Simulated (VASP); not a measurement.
# SrC2 (R-3m) in VASP: a series of runs

One crystal, SrC2, is run at these levels: PBEsol; tasks: single point.

All numbers are computed with VASP 6.6.1; they aren't measurements. Logs are shortened: lines on timing, memory, paths and dates and some standing lists are left out, and cuts for length are marked.

### Step 1. The cell of the first run

The structure is trigonal, space group R-3m (No. 166). Conventional cell: a = 4.783 Å, b = 4.783 Å, c = 6.920 Å, α = 90.00°, β = 90.00°, γ = 120.00°. Sr (site symmetry -3m) is surrounded by 8 C at 2.81 to 2.83 Å. Around C (site symmetry 3m) lie 1 C at 1.27 Å.

The cell comes from a database or a generator and needn't be the stable form of this composition.

### Step 2. Single point, PBEsol (strain -0.0500 x Voigt [1, 1, 0, 0, 0, 0], atoms carried along)

Input file INCAR:

```
  PREC = Accurate
  ENCUT = 520
  EDIFF = 1E-6
  ISMEAR = 0
  SIGMA = 0.05
  LREAL = False
  LASPH = True
  NELM = 60
  ALGO = Normal
  ISIF = 2
  LWAVE = False
  LCHARG = True
  GGA = PS
  LELF = True
  LVHAR = True
  NBANDS = 16
```

Input file KPOINTS:

```
Automatic mesh
0
Gamma
  9 9 9
```

Input file POSCAR:

```
SrC2
1.0
    2.3914593199      1.3807096821      2.3066623887
   -2.3914593199      1.3807096821      2.3066623887
    0.0000000000     -2.7614193642      2.3066623887
Sr C
1 2
Direct
    0.0000000000      0.0000000000      0.0000000000
    0.5915580000      0.5915580000      0.5915580000
    0.4084420000      0.4084420000      0.4084420000
```

Potentials or basis: VASP PAW PBE potentials, release 64 (Sr_sv, C).

Launch:

```
$ cat potpaw_PBE.64/Sr_sv/POTCAR potpaw_PBE.64/C/POTCAR > POTCAR
$ mpirun -np 1 vasp_std > vasp.out
```

OUTCAR:

```text
PREC = Accurate
   ENCUT = 520
   EDIFF = 1E-6
   ISMEAR = 0
   LREAL = False
   LASPH = True
   NELM = 60
   ISIF = 2
   GGA = PS

 ion  position               nearest neighbor table
   1  0.000  0.000  0.000-   2 2.81   3 2.81   2 2.81   2 2.81   3 2.81   3 2.81   3 2.83   2 2.83
                             2 3.29   3 3.29   3 3.29   2 3.29   3 3.29   2 3.29
   2  0.592  0.592  0.592-   3 1.27   1 2.81   1 2.81   1 2.81   1 2.83   1 3.29   1 3.29   1 3.29

   3  0.408  0.408  0.408-   2 1.27   1 2.81   1 2.81   1 2.81   1 2.83   1 3.29   1 3.29   1 3.29

  LATTYP: Found a trigonal (rhomboedric) cell.
 ALAT       =     3.5980728565
 COS(alpha) =     0.1164806103

  Lattice vectors:

 A1 = (   2.3914593199,   1.3807096821,   2.3066623887)
 A2 = (  -2.3914593199,   1.3807096821,   2.3066623887)
 A3 = (   0.0000000000,  -2.7614193642,   2.3066623887)

Analysis of symmetry for initial positions (statically):
=====================================================================
 Subroutine PRICEL returns:
 Original cell was already a primitive cell.

 Routine SETGRP: Setting up the symmetry group for a
 trigonal (rhombohedral) supercell.

 Subroutine GETGRP returns: Found 12 space group operations
 (whereof 12 operations were pure point group operations)
 out of a pool of 12 trial point group operations.

The static configuration has the point symmetry D_3d.

Analysis of symmetry for dynamics (positions and initial velocities):
=====================================================================
 Subroutine PRICEL returns:
 Original cell was already a primitive cell.

 Routine SETGRP: Setting up the symmetry group for a
 trigonal (rhombohedral) supercell.

 Subroutine GETGRP returns: Found 12 space group operations
 (whereof 12 operations were pure point group operations)
 out of a pool of 12 trial point group operations.

The dynamic configuration has the point symmetry D_3d.

 Subroutine INISYM returns: Found 12 space group operations
 (whereof 12 operations are pure point group operations),
 and found     1 'primitive' translations

----------------------------------------------------------------------------------------

                                     Primitive cell

  volume of cell :      45.6984

  direct lattice vectors                    reciprocal lattice vectors
     2.391459320  1.380709682  2.306662389     0.209077360  0.120710870  0.144508939
    -2.391459320  1.380709682  2.306662389    -0.209077360  0.120710870  0.144508939
     0.000000000 -2.761419364  2.306662389     0.000000000 -0.241421740  0.144508939

  length of vectors
     3.598072856  3.598072856  3.598072856     0.281366824  0.281366824  0.281366824

  position of ions in fractional coordinates (direct lattice)
     0.000000000  0.000000000  0.000000000
     0.591558000  0.591558000  0.591558000
     0.408442000  0.408442000  0.408442000

  ion indices of the primitive-cell ions
   primitive index   ion index
                 1           1
                 2           2
                 3           3

----------------------------------------------------------------------------------------

 KPOINTS: Automatic mesh

Automatic generation of k-mesh.
 Grid dimensions read from file:
 generate k-points for:    9    9    9

 Generating k-lattice:

  Cartesian coordinates                     Fractional coordinates (reciprocal lattice)
     0.023230818  0.013412319  0.016056549     0.111111111  0.000000000 -0.000000000
    -0.023230818  0.013412319  0.016056549     0.000000000  0.111111111 -0.000000000
     0.000000000 -0.026824638  0.016056549    -0.000000000 -0.000000000  0.111111111

  Length of vectors
     0.031262980  0.031262980  0.031262980

  Shift w.r.t. Gamma in fractional coordinates (k-lattice)
     0.000000000  0.000000000  0.000000000

 Subroutine IBZKPT returns following result:
 ===========================================

 Found     85 irreducible k-points:

 Following reciprocal coordinates:
            Coordinates               Weight
  0.000000  0.000000  0.000000      1.000000
  0.111111  0.000000  0.000000      6.000000
  0.222222  0.000000  0.000000      6.000000
  0.333333 -0.000000 -0.000000      6.000000
  0.444444  0.000000  0.000000      6.000000
  0.111111  0.111111  0.000000      6.000000
[... 16 lines left out ...]
 -0.333333  0.333333  0.000000      6.000000
  0.444444  0.444444  0.000000      6.000000
 [... further k-points ...]
   k-points           NKPTS =     85   k-points in BZ     NKDIM =     85   number of bands    NBANDS=     16
   number of dos      NEDOS =    301   number of ions     NIONS =      3
   total plane-waves  NPLWV =  21952
   dimension x,y,z NGX =    28 NGY =   28 NGZ =   28
   dimension x,y,z NGXF=    56 NGYF=   56 NGZF=   56
   ions per type =               1   2
   NGX,Y,Z   is equivalent  to a cutoff of  12.94, 12.94, 12.94 a.u.
   NGXF,Y,Z  is equivalent  to a cutoff of  25.87, 25.87, 25.87 a.u.
 SYSTEM =  unknown system
   PREC   = accura    normal or accurate (medium, high low for compatibility)
   ISTART =      0    job   : 0-new  1-cont  2-samecut
   ICHARG =      2    charge: 1-file 2-atom 10-const
   ISPIN  =      1    spin polarized calculation?
   LNONCOLLINEAR =      F non collinear calculations
   LSORBIT =      F    spin-orbit coupling
   LASPH  =      T    aspherical Exc in radial PAW
   ENCUT  =  520.0 eV  38.22 Ry    6.18 a.u.   6.69  6.69  6.69*2*pi/ulx,y,z
   NELM   =     60;   NELMIN=  2; NELMDL= -5     # of ELM steps
   EDIFF  = 0.1E-05   stopping-criterion for ELM
   LREAL  =      F    real-space projection
   EDIFFG = 0.1E-04   stopping-criterion for IOM
   NSW    =      0    number of steps for IOM
   IBRION =     -1    ionic relax: 0-MD 1-quasi-New 2-CG
   NFREE  =      0    steps in history (QN), initial steepest desc. (CG)
   ISIF   =      2    stress and relaxation
   ISYM   =      2    0-nonsym 1-usesym 2-fastsym
   POTIM  = 0.5000    time-step for ionic-motion
   TEBEG  =    0.0;   TEEND  =   0.0 temperature during run
   PSTRESS=    0.0 pullay stress
   NELECT =      18.0000    total number of electrons
   NUPDOWN=      -1.0000    fix difference up-down
   EMIN   =  10.00;   EMAX   =-10.00  energy-range for DOS
   EFERMI =   0.00;   METHOD = LEGACY
   ISMEAR =     0;   SIGMA  =   0.05  broadening in eV -4-tet -1-fermi 0-gaus
   EFERMI_NEDOS =   21; number of points for ismear=-14 and -15
   IALGO  =     38    algorithm
   IMIX   =      4    mixing-type and parameters
     AMIX     =   0.40;   BMIX     =  1.00
     AMIX_MAG =   1.60;   BMIX_MAG =  1.00
  volume/ion in A,a.u.               =      15.23       102.80
  Fermi-wavevector in a.u.,A,eV,Ry     =   1.200048  2.267763 19.593972  1.440116
  Thomas-Fermi vector in A             =   2.335895
   LORBIT       =      0    0 simple, 1 ext, 2 COOP (PROOUT), +10 PAW based schemes
   GGA     = PS    functional components
   LHFCALC =     F    Hartree Fock is set to
   AEXX    =    0.0000 exact exchange contribution
   IVDW    =     0    specifies the selected vdW correction
   LEPSILON=     F    determine dielectric tensor
   LRPA    =     F    only Hartree local field effects (RPA)
 non-spin polarized calculation
 Gauss-broadening in eV      SIGMA  =   0.05
  energy-cutoff  :      520.00
  volume of cell :       45.70
 maximum number of plane-waves:      1244
   NGX = 13   NGY = 13   NGZ = 13

 number of electron      18.0000000 magnetization

 Free energy of the ion-electron system (eV)
  ---------------------------------------------------
  ext. energy  EPLUGINS =         0.00000000
  ---------------------------------------------------
  free energy    TOTEN  =       -20.48675150 eV

  energy without entropy =      -20.48675150  energy(sigma->0) =      -20.48675150

 E-fermi :   2.7231     XC(G=0): -10.2906

 val. band max:        2.5056814933   @ k =  -0.3333   0.4444   0.3333
 cond. band min:       3.8676110033   @ k =   0.0000   0.0000   0.0000
 fundamental gap:      1.3619295099
 Fermi energy:         2.7230846791

 k-point     1 :       0.0000    0.0000    0.0000
  band No.  band energies     occupation
      1     -31.1668      2.00000
      2     -13.0531      2.00000
      3     -13.0531      2.00000
      4     -12.9325      2.00000
      5     -10.6131      2.00000
      6      -0.1428      2.00000
[... 8 lines left out ...]
     15      10.9874      0.00000
     16      12.9272      0.00000

 k-point     2 :       0.1111    0.0000    0.0000
  band No.  band energies     occupation
      1     -31.1611      2.00000
      2     -13.1566      2.00000
      3     -13.0455      2.00000
      4     -12.9459      2.00000
      5     -10.4982      2.00000
      6      -0.5749      2.00000
[... 8 lines left out ...]
     15      10.9550      0.00000
     16      12.5241      0.00000

 k-point     3 :       0.2222    0.0000    0.0000
  band No.  band energies     occupation
      1     -31.1467      2.00000
      2     -13.4234      2.00000
      3     -13.0262      2.00000
      4     -12.9396      2.00000
      5     -10.2350      2.00000
      6      -1.3228      2.00000
[... 8 lines left out ...]
     15      11.1468      0.00000
     16      11.7226      0.00000

 k-point     4 :       0.3333   -0.0000   -0.0000
  band No.  band energies     occupation
      1     -31.1301      2.00000
      2     -13.6935      2.00000
      3     -13.0042      2.00000
      4     -12.9243      2.00000
      5      -9.9623      2.00000
      6      -1.9991      2.00000
[... 8 lines left out ...]
     15      11.0944      0.00000
     16      11.6518      0.00000

 k-point     5 :       0.4444    0.0000    0.0000
  band No.  band energies     occupation
      1     -31.1193      2.00000
      2     -13.8544      2.00000
      3     -12.9896      2.00000
      4     -12.9134      2.00000
      5      -9.7910      2.00000
      6      -2.3910      2.00000
[... 8 lines left out ...]
     15      10.8302      0.00000
     16      11.3243      0.00000

 k-point     6 :       0.1111    0.1111    0.0000
  band No.  band energies     occupation
      1     -31.1558      2.00000
      2     -13.1396      2.00000
      3     -13.1077      2.00000
      4     -12.9694      2.00000
      5     -10.4416      2.00000
      6      -0.8820      2.00000
[... 8 lines left out ...]
     15      11.0337      0.00000
     16      12.6213      0.00000
[... 267 lines left out ...]
 k-point    21 :       0.4444    0.3333    0.0000
  band No.  band energies     occupation
      1     -31.0859      2.00000
      2     -13.6135      2.00000
      3     -13.3964      2.00000
      4     -12.9123      2.00000
      5     -10.0272      2.00000
      6      -1.7732      2.00000
[... 8 lines left out ...]
     15      11.3630      0.00000
     16      12.3193      0.00000

 k-point    22 :      -0.4444    0.3333   -0.0000
  band No.  band energies     occupation
      1     -31.0854      2.00000
      2     -13.6229      2.00000
      3     -13.4225      2.00000
      4     -12.9092      2.00000
      5      -9.9773      2.00000
      6      -1.6369      2.00000
[... 8 lines left out ...]
     15      11.7690      0.00000
     16      12.1618      0.00000

 k-point    23 :      -0.3333    0.3333    0.0000
  band No.  band energies     occupation
      1     -31.0952      2.00000
      2     -13.5633      2.00000
      3     -13.4388      2.00000
      4     -12.9180      2.00000
      5      -9.9217      2.00000
      6      -1.3917      2.00000
[... 8 lines left out ...]
     15      11.3121      0.00000
     16      11.8238      0.00000

 k-point    24 :       0.4444    0.4444    0.0000
  band No.  band energies     occupation
      1     -31.0759      2.00000
      2     -13.5799      2.00000
      3     -13.4867      2.00000
      4     -12.9006      2.00000
      5     -10.0853      2.00000
      6      -1.6679      2.00000
[... 8 lines left out ...]
     15      11.7864      0.00000
     16      12.8053      0.00000

 [... further k-points ...]

------------------------ aborting loop because EDIFF is reached ----------------------------------------

  FORCE on cell =-STRESS in cart. coord.  units (eV):
  Direction    XX          YY          ZZ          XY          YZ          ZX
  --------------------------------------------------------------------------------------
  -------------------------------------------------------------------------------------
  Total        1.0007573      1.0007573      0.2513623      0.0000000      0.0000000      0.0000000
  in kB       35.0863897     35.0863897      8.8127233      0.0000000      0.0000000      0.0000000
  external PRESSURE =      26.3285009 kB  Pullay stress =       0.0000000 kB

 VOLUME and BASIS-vectors are now :
 -----------------------------------------------------------------------------
  energy-cutoff  :      520.00
  volume of cell :       45.70
      direct lattice vectors                 reciprocal lattice vectors
     2.391459320  1.380709682  2.306662389     0.209077360  0.120710870  0.144508939
    -2.391459320  1.380709682  2.306662389    -0.209077360  0.120710870  0.144508939
     0.000000000 -2.761419364  2.306662389     0.000000000 -0.241421740  0.144508939

 POSITION                                       TOTAL-FORCE (eV/Angst)
 -----------------------------------------------------------------------------------
      0.00000      0.00000      0.00000         0.000000     -0.000000     -0.000000
      0.00000      0.00000      4.09357        -0.000000      0.000000     -0.155337
      0.00000      0.00000      2.82641        -0.000000     -0.000000      0.155337
 -----------------------------------------------------------------------------------
    total drift:                               -0.000000      0.000000      0.000000

  FREE ENERGIE OF THE ION-ELECTRON SYSTEM (eV)
  ---------------------------------------------------
  free  energy   TOTEN  =       -20.4867515035 eV

  energy  without entropy=      -20.4867515035  energy(sigma->0) =      -20.48675150
```

It took 41 s on 1 thread of Intel Xeon Platinum 8375C at 2.90GHz (Ice Lake), shared host; peak memory 0.2 GiB.

Results:

| Quantity | Value |
| --- | --- |
| Free energy | -20.4868 eV |
| Pressure | 2.6 GPa |
| Largest force | 0.155 eV/Å |
| Band gap on the k mesh | 1.36 eV, indirect (least direct gap 2.20 eV) |

Forces in eV/Å, atoms in the order of the input:
```
Sr   0.000  0.000  0.000
C    0.000  0.000 -0.155
C    0.000  0.000  0.155
```

Levels at points of the mesh, in eV from the valence-band top:
| k point | band 7 | band 8 | band 9 | band 10 | band 11 | band 12 |
| --- | --- | --- | --- | --- | --- | --- |
| (0.00, 0.00, 0.00) | -2.33 | -0.84 | -0.84 | 1.36 | 1.36 | 5.92 |

Caveat: the PAW data sets were made with another functional, which shifts forces and pressure a little; an odd mesh through Γ misses points on the zone boundary, where band edges often lie.

### Step 3. Single point, PBEsol (strain -0.0250 x Voigt [1, 1, 0, 0, 0, 0], atoms carried along)

Input file INCAR:

```
PREC = Accurate ; ENCUT = 520
EDIFF = 1E-6 ; ISMEAR = 0
SIGMA = 0.05 ; LREAL = F
LASPH = T ; NELM = 60
ALGO = Normal ; ISIF = 2
LWAVE = F ; LCHARG = F
GGA = PS ; NBANDS = 16
```

Input file KPOINTS:

```
regular mesh
0
Gamma
  9 9 9
```

Input file POSCAR:

```
SrC2
1.0
    2.4543924599      1.4170441475      2.3066623887
   -2.4543924599      1.4170441475      2.3066623887
    0.0000000000     -2.8340882949      2.3066623887
Sr C
1 2
Direct
    0.0000000000      0.0000000000      0.0000000000
    0.5915580000      0.5915580000      0.5915580000
    0.4084420000      0.4084420000      0.4084420000
```

Potentials or basis: VASP PAW PBE potentials, release 64 (Sr_sv, C).

Launch:

```
$ cat potpaw_PBE.64/Sr_sv/POTCAR potpaw_PBE.64/C/POTCAR > POTCAR
$ mpirun -np 1 vasp_std > vasp.out
```

Wall time 40 s (1 thread of Intel Xeon Platinum 8375C at 2.90GHz (Ice Lake), shared host); peak memory 0.2 GiB.

The run converged. Its results:

```yaml
Free_energy: -20.5112 eV
Pressure: -0.3 GPa
Largest_force: 0.037 eV/Å
Band_gap_on_the_k_mesh: 1.53 eV, indirect (least direct gap 2.35 eV)
```

Forces in eV/Å, atoms in the order of the input:
```
Sr   0.000  0.000  0.000
C    0.000  0.000 -0.037
C    0.000  0.000  0.037
```

Stress tensor (GPa, compression positive):
```
-0.12  0.00  0.00
 0.00 -0.12  0.00
 0.00  0.00 -0.71
```

Levels at points of the mesh, in eV from the valence-band top:
| k point | band 6 | band 7 | band 8 | band 9 | band 10 | band 11 | band 12 | band 13 |
| --- | --- | --- | --- | --- | --- | --- | --- | --- |
| (0.00, 0.00, 0.00) | -2.57 | -2.37 | -0.82 | -0.82 | 1.53 | 1.53 | 6.05 | 6.05 |

Caveat: the PAW data sets were made with another functional, which shifts forces and pressure a little; an odd mesh through Γ misses points on the zone boundary, where band edges often lie.

### Step 4. Single point, PBEsol (strain +0.0250 x Voigt [1, 1, 0, 0, 0, 0], atoms carried along)

Input file INCAR:

```
ALGO = Normal
EDIFF = 1E-6
ENCUT = 520
GGA = PS
ISIF = 2
ISMEAR = 0
LASPH = True
LCHARG = False
LREAL = False
LWAVE = False
NBANDS = 16
NELM = 80
PREC = Accurate
SIGMA = 0.05
```

Input file KPOINTS:

```
k-points
0
Gamma
  9 9 9
```

Input file POSCAR:

```
SrC2
1.0
    2.5802587399      1.4897130781      2.3066623887
   -2.5802587399      1.4897130781      2.3066623887
    0.0000000000     -2.9794261561      2.3066623887
Sr C
1 2
Direct
    0.0000000000      0.0000000000      0.0000000000
    0.5915580000      0.5915580000      0.5915580000
    0.4084420000      0.4084420000      0.4084420000
```

Launch:

```
$ cat potpaw_PBE.64/Sr_sv/POTCAR potpaw_PBE.64/C/POTCAR > POTCAR
$ mpirun -np 1 vasp_std > vasp.out
```

It took 43 s on 1 thread of Intel Xeon Platinum 8375C at 2.90GHz (Ice Lake), shared host; peak memory 0.2 GiB.

It converged, with:

```yaml
Free_energy: -20.4271 eV
Pressure: -4.2 GPa
Largest_force: 0.157 eV/Å
Band_gap_on_the_k_mesh: 1.81 eV, indirect (least direct gap 2.58 eV)
```

Forces in eV/Å, atoms in the order of the input:
```
Sr   0.000  0.000  0.000
C    0.000  0.000  0.157
C    0.000  0.000 -0.157
```

Stress tensor (GPa, compression positive):
```
-4.70  0.00  0.00
 0.00 -4.70  0.00
 0.00  0.00 -3.20
```

Levels at points of the mesh, in eV from the valence-band top:
```
           k point  band 5  band 6  band 7  band 8  band 9  band 10  band 11  band 12  band 13  band 14
(0.00, 0.00, 0.00)  -12.61   -2.42   -2.41   -0.77   -0.77     1.81     1.81     6.27     6.27     6.45
```

Caveat: the PAW data sets were made with another functional, which shifts forces and pressure a little; an odd mesh through Γ misses points on the zone boundary, where band edges often lie.

(Continued in part 2 of 2.)
